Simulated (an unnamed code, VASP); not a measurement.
# GePd in two plane-wave programs, part 2 of 2

One calculation is typed for both programs; each brings its own data sets. How far apart do they land? The cell is taken from a series of runs on this material, whose earlier steps may have relaxed, scaled, displaced or heated it; both programs get it as it stands.

VASP 6.6.1 and the unnamed code.

So far. Step 2 (VASP: single point, PBE): The run ends at a pressure of 2.31 GPa, with forces up to 2.0 eV/Å.

**3. The unnamed code: single point, PBE**

Level of this step: the unnamed code beside VASP: Kohn-Sham DFT, plane waves, PBE (unnamed code).

Unnamed-code runs on PAW files that the input asks for by source.

The same cell, functional, mesh and smearing now go to the unnamed code, which takes its cutoff from its data sets.

input.yaml reads:

```yaml
crystal:
  lattice:
    - [0.0, 3.5746851386, 6.3457280122]
    - [-5.8506458766, 3.5746851386, 0.0]
    - [-5.8506458766, -3.5746851386, 0.0]
  atoms:
    - { symbol: Ge, position: [0.575, 0.1825, 0.0075] }
    - { symbol: Ge, position: [0.575, 0.6825, 0.5075] }
    - { symbol: Ge, position: [0.425, 0.3175, 0.4925] }
    - { symbol: Ge, position: [0.425, 0.8175, 0.9925] }
    - { symbol: Ge, position: [0.075, 0.2425, 0.0675] }
    - { symbol: Ge, position: [0.075, 0.7425, 0.5675] }
    - { symbol: Ge, position: [0.925, 0.2575, 0.4325] }
    - { symbol: Ge, position: [0.925, 0.7575, 0.9325] }
    - { symbol: Pd, position: [0.166, 0.2945, 0.7105] }
    - { symbol: Pd, position: [0.166, 0.7945, 0.2105] }
    - { symbol: Pd, position: [0.834, 0.2055, 0.7895] }
    - { symbol: Pd, position: [0.834, 0.7055, 0.2895] }
    - { symbol: Pd, position: [0.666, 0.0395, 0.4555] }
    - { symbol: Pd, position: [0.666, 0.5395, 0.9555] }
    - { symbol: Pd, position: [0.334, 0.4605, 0.0445] }
    - { symbol: Pd, position: [0.334, 0.9605, 0.5445] }
kpoints:
  mp_grid: { grid: [6, 6, 6] }
scf:
  occupations: { method: fermi_dirac, width: 0.08 }
  n_extra_bands: 12
hamiltonian:
  xc: pbe
  pseudopotentials: { kind: paw, source: dft }
output:
  forces: true
  core_levels:
    shells: { Pd: ["3d"] }
    counted_from: fermi_level
    add_spin: false
```

Started as:

```bash
$ dft run input.yaml --threads 4 --pin off --max-ram 14336MiB --backend cpu --events-out ev --progress --plain --runs-dir out
```

Numbers of over 12 decimals in the logs are rounded to 6 here.

The program printed:

```text
scf.n_extra_bands = 12 over 128 filled bands (N_el = 256.0): the run solves 140 bands
Engine: dft, aarch64-unknown-linux-gnu
Pseudopotentials: kind: paw
Pseudopotential: Ge, paw, valence charge 14, recommended cutoff 820 eV (normal), Ge.paw
Pseudopotential: Pd, paw, valence charge 18, recommended cutoff 600 eV (normal), Pd.paw
Functional definition: PBE
  parameter kappa = 0.804
  parameter beta = 0.066725
  exchange = pbe_x(kappa = kappa, mu = beta*pi^2/3)
  correlation = pbe_c(beta = beta)
Crystal: 16 atoms, lattice volume = 265.432 Å³
Basis set: ecut = 820 eV, 14075 PW (Γ), exchange–correlation on 144×144×144 points (8 copies of the dense FFT grid, shifted against one another)
Bands: 140, of which v1, the nominal top of the filled ones, is band 128 counted from 1 (127 counted from 0)
Symmetry: 16 space group operations
Space group: Pnma (ITA 62), of the structure as read, at distance tolerance 6.4e-5 Å
k-points: 46 of 216
Non-local potential: Ge, projectors of the file, l = 0: 2, l = 1: 2, l = 2: 2, l = 3: 2
Non-local potential: Pd, projectors of the file, l = 0: 3, l = 1: 3, l = 2: 2, l = 3: 2
PAW form: soft (Blöchl's): semilocal exchange-correlation on the pseudo side does not see the compensation charge
PAW one-centre angular grid: Ge, 590 points (default); XC on 64 Gauss nodes
PAW one-centre angular grid: Pd, 590 points (default); XC on 119 of its mesh's 427 points in the sphere
Initial density: superposition of atomic densities (chi_scale 0.1, normalization cell, long waves kept (reshape's long-wave potential 0.00 eV rms))
Initial wavefunctions: pseudopotential atomic-orbital guess
Functional: x = pbe(κ = 0.804, μ = 0.219515), c = pbe(β = 0.066725)
SCF iter   1: F=—  HF=-90220.352161 eV  |F-HF|=—  |Δ(HF+E_count)|=         —  Δρ=2.02e-1  dr2=1.59e2  ethr=3.10e-3  ⟨swp⟩=6.0  Hψ=24722  notcnv=0
preconditioner: auto → Kerker (q_TF=auto, 2.712 Å⁻¹)  [metal: Δε(μ)=0.008 eV  Ē_g=15.409 eV  σ=0.080 eV  W_gap=0.03  n_scr=82 (ndim 8)  ℏωp=31.6 eV  f_vac=0.000  D(μ)=7.18/eV (n_scr^D=46)]
SCF iter   2: F=—  HF=-90197.333049 eV  |F-HF|=—  |Δ(HF+E_count)|=    2.30e1  Δρ=7.20e-2  dr2=2.24e1  ethr=3.10e-3  ⟨swp⟩=3.6  Hψ=14769  notcnv=0  defer=3
SCF iter   3: F=—  HF=-90193.666179 eV  |F-HF|=—  |Δ(HF+E_count)|=    3.67e0  Δρ=2.08e-2  dr2=1.04e0  ethr=3.10e-3  ⟨swp⟩=3.0  Hψ=10770  notcnv=0  defer=20
SCF iter   4: F=—  HF=-90193.412664 eV  |F-HF|=—  |Δ(HF+E_count)|=   2.54e-1  Δρ=4.87e-3  dr2=6.54e-2  ethr=4.06e-4  ⟨swp⟩=3.1  Hψ=13137  notcnv=0  defer=21
SCF iter   5: F=—  HF=-90193.401720 eV  |F-HF|=—  |Δ(HF+E_count)|=   1.09e-2  Δρ=2.17e-3  dr2=1.40e-2  ethr=2.56e-5  ⟨swp⟩=2.0  Hψ=11704  notcnv=0  defer=20
SCF iter   6: F=—  HF=-90193.399639 eV  |F-HF|=—  |Δ(HF+E_count)|=   2.08e-3  Δρ=7.34e-4  dr2=1.59e-3  ethr=5.46e-6  ⟨swp⟩=2.5  Hψ=13723  notcnv=0  defer=20
SCF iter   7: F=—  HF=-90193.399658 eV  |F-HF|=—  |Δ(HF+E_count)|=   1.86e-5  Δρ=2.96e-4  dr2=2.42e-4  ethr=6.21e-7  ⟨swp⟩=2.3  Hψ=11268  notcnv=0  defer=20
SCF iter   8: F=—  HF=-90193.399652 eV  |F-HF|=—  |Δ(HF+E_count)|=   5.42e-6  Δρ=1.45e-4  dr2=4.23e-5  ethr=9.45e-8  ⟨swp⟩=2.1  Hψ=11460  notcnv=0  defer=20
SCF iter   9: F=—  HF=-90193.399566 eV  |F-HF|=—  |Δ(HF+E_count)|=   8.57e-5  Δρ=1.95e-5  dr2=1.21e-6  ethr=1.65e-8  ⟨swp⟩=2.1  Hψ=9996  notcnv=0  defer=20
SCF iter  10: F=-90193.399566 eV  HF=-90193.399566 eV  |F-HF|=9.26e-9  |Δ(HF+E_count)|=   1.12e-7  Δρ=3.43e-6  dr2=3.25e-8  ethr=3.91e-11  ⟨swp⟩=9.8  Hψ=44025  notcnv=0
SCF 1 converged in 10 iterations: F = -90193.399566 eV  dr2 = 3.25e-8
  greatest PAW one-centre occupation: 0.995 electrons in one spin orbital (limit 2), on the Pd atom at site 15 (counted from 0), in its partial waves of l = 0
── core hole 1/1: 3d of Pd 8 ──
── 3d of Pd 8: 336.359 eV over the cell without the hole, in 11 iterations ──
SCF converged after 10 iterations
Free energy (F): -90193.399566 eV
Harris-Foulkes:  -90193.399566 eV  (|F-HF|=9.26e-9)
Internal energy: -90193.306991 eV  (E = F + TS)
E sigma→0 (E₀):  -90193.353279 eV
Entropy (-TS):   -0.092575 eV (-5.786 meV/atom)
Fermi energy:    16.123976 eV
--- Per-component energies (eV) ---
  E_band       = -2146.026279
  E_kinetic    = 9701.700155
  E_local      = -32795.885820  (includes V_loc(G=0)·N_el)
  E_nonlocal   = -386.614527
  E_hartree    = 11955.448184
  E_xc         = -3392.130227
  E_vxc        = -3312.745019  (∫ρ·V_xc dr)
  E_paw        = -42383.709195  (= ΣΔE_a)
  E_vpaw       = 736.602233  (= ΣTr[D̂ρ^β])
  E_aug_tail   = -0.001087  (compensation charges beyond the density's cutoff)
  E_ewald      = -32892.114475
  E_smearing   = -0.092575  (= −TS)
  E_closure    = 0.000000  (closes the sum)
  Σ components = -90193.399566   (vs F -90193.399566, Δ=0.00e0)
--- Forces (eV/Å), atoms counted from 1 ---
  atom   1  Ge     0.93522688     0.00000000     0.47145664
  atom   2  Ge     0.93522688     0.00000000     0.47145664
  atom   3  Ge    -0.93522688    -0.00000000    -0.47145664
  atom   4  Ge    -0.93522688    -0.00000000    -0.47145664
  atom   5  Ge    -0.93522688    -0.00000000     0.47145664
  atom   6  Ge    -0.93522688    -0.00000000     0.47145664
  atom   7  Ge     0.93522688     0.00000000    -0.47145664
  atom   8  Ge     0.93522688     0.00000000    -0.47145664
  atom   9  Pd    -0.19146342    -0.00000000     1.97587801
  atom  10  Pd    -0.19146342    -0.00000000     1.97587801
  atom  11  Pd     0.19146342     0.00000000    -1.97587801
  atom  12  Pd     0.19146342     0.00000000    -1.97587801
  atom  13  Pd     0.19146342     0.00000000     1.97587801
  atom  14  Pd     0.19146342     0.00000000     1.97587801
  atom  15  Pd    -0.19146342     0.00000000    -1.97587801
  atom  16  Pd    -0.19146342     0.00000000    -1.97587801
  max |Σ_I F_I| component: 2.66e-15 eV/Å
--- Band table (eV; the first three rows and the last of 46) ---
  k-point 0: bands = [... 124 lower, 14.1255, 14.3610, 15.3154, 15.9456, 16.0992, 16.8720, 18.3775, 18.3775, ... 8 higher]
  k-point 1: bands = [... 124 lower, 14.5064, 14.5803, 15.1816, 15.4106, 16.6308, 17.2258, 17.2481, 17.5939, ... 8 higher]
  k-point 2: bands = [... 124 lower, 15.0397, 15.1416, 15.3062, 15.5094, 16.2490, 16.6659, 16.7629, 17.4110, ... 8 higher]
  k-point 45: bands = [... 124 lower, 14.8420, 14.8420, 15.4287, 15.4287, 16.5318, 16.5318, 17.5196, 17.5196, ... 8 higher]
--- Core levels from the Fermi level (as output.core_levels.counted_from types it; a hole's nearest image at 6.9 Å) ---
  the holes have no spin, as output.core_levels.add_spin types it
  atom         alike  shell      binding/eV   shift/eV difference/eV images/eV   SCF
  Pd 8             8     3d         336.359     +0.000       336.359         –    11
  the dataset of Pd with a 3d hole: scattering error 0.005 eV; free atom: Dirac core, large and small components
  the two lines of Pd's 3d: 3d3/2 +3.207 eV and 3d5/2 -2.138 eV off its levels, 2 : 3 in strength
```

The job ended after 9 min (4 threads of Arm Neoverse V1, shared host; peak memory 5.3 GiB).

**4. Comparison**

Known differences besides the potentials themselves: the data sets hold 256 valence electrons in the unnamed code (on PAW files that the input asks for by source) and 192 in VASP; the cutoff is 820 eV in the unnamed code and 410 eV in VASP. Total energies have different zeros and are not compared.

Forces on 10 of the 16 atoms, those with the largest forces and the largest differences (eV/Å; atoms numbered as in POSCAR):

```tsv
atom	unnamed code x, y, z	VASP x, y, z
Ge4	-0.935, 0.000, -0.471	-0.948, 0.000, -0.476
Ge7	0.935, 0.000, -0.471	0.948, 0.000, -0.476
Ge8	0.935, 0.000, -0.471	0.948, 0.000, -0.476
Pd10	-0.191, 0.000, 1.976	-0.195, 0.000, 1.976
Pd11	0.191, 0.000, -1.976	0.195, 0.000, -1.976
Pd12	0.191, 0.000, -1.976	0.195, 0.000, -1.976
Pd13	0.191, 0.000, 1.976	0.195, 0.000, 1.976
Pd14	0.191, 0.000, 1.976	0.195, 0.000, 1.976
Pd15	-0.191, 0.000, -1.976	-0.195, 0.000, -1.976
Pd16	-0.191, 0.000, -1.976	-0.195, 0.000, -1.976
```

The forces differ by 5.8 meV/Å r.m.s., which is 0.6 % of the r.m.s. force of 0.919 eV/Å (both taken over all components).

**5. Results**

| Property | Result |
| --- | --- |
| r.m.s. force difference (single point, PBE) | 0.63 % of the r.m.s. force |

The r.m.s. force difference is 0.63 % of the r.m.s. force (single point, PBE), within the 3 % picked in this series as the mark of a large difference. The data sets hold unlike numbers of valence electrons (256 in the unnamed code and 192 in VASP), so part of the differences may come from the potentials. Such differences can come from data sets, numerical settings and the points named under the comparisons, not from the functional's error against experiment.

[Lines on the potential files, build, host, timing and source positions are cut from VASP's logs without a mark.]

[Logs are printed without paths, hosts, clocks, repeated set-up lines and the standing remarks that a program may print on its own settings, such as how far it seeks lower states.]

[Hosts, paths, dates, database ids (printed as entryN), source tags and the programs' standing remarks are cut or masked in the printed files.]

[VASP runs that did not converge can be left out without a line of their own.]
